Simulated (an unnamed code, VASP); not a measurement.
**Pb2W in VASP and in the unnamed code**

```
CELL_PARAMETERS angstrom
-1.78670 1.78670 4.12105
1.78670 -1.78670 4.12105
1.78670 1.78670 -4.12105
ATOMIC_POSITIONS crystal
Pb 0.32367 0.32367 0.00000
Pb 0.67633 0.67633 0.00000
W 0.00000 0.00000 0.00000
```

Alike in both runs: task single point; functional PBE; k mesh 8 × 8 × 8; occupations gaussian, width 0.1 eV; no spin polarisation.

```csv
,VASP,unnamed code
version,VASP 6.6.1,unnamed code
potentials or method,"VASP PAW PBE potentials, release 64 (Pb_d, W_sv)","scalar-relativistic, plane waves, PAW"
plane-wave cutoff (eV),520,420
valence electrons in the cell,42,42
```

|  | VASP | unnamed code | unnamed code less VASP |
| --- | --- | --- | --- |
| gap on the k mesh at the Fermi level (eV) | none | none | - |
| pressure (GPa) | 51.5 | 51.3 | -0.17 |
| largest component of the traceless stress (GPa) | 18.78 | 18.75 | -0.034 |
| rms of the force components (eV/Å) | 1.812 | 1.808 | -0.0047 |

Atom by atom the forces differ by 0.005 eV/Å (rms over components). A gap of «none» marks a metal or a gap that the smearing closes. With one functional, cell and mesh, what is left measures potentials, basis and numerics.

Caveats: so large a pressure means that the cell lies far from this level's equilibrium, or that cutoff or potentials fall short (VASP); forces of over 1 eV/Å show positions far from the minimum, so gaps and moduli don't describe the material at rest. The runs have no spin-orbit coupling, so splittings on Pb, W are missing.

How long it took:

|  | VASP | unnamed code |
| --- | --- | --- |
| wall time | not given | 11 s |
| run on | 1 core | 1 thread |
| processor | Intel Xeon Platinum 8488C (Sapphire Rapids) | not recorded |
| launch command | `mpirun -np 1 vasp_std > vasp.out` | `dft run input.yaml --threads 1 --pin off --max-ram 1331MiB --backend cpu --events-out ev --progress --plain --runs-dir out` |

Each time is that of a single run on a host shared with other jobs, which can slow it. A run may also have computed things that aren't shown. The unnamed code was a development build. These times show the scale of the cost.
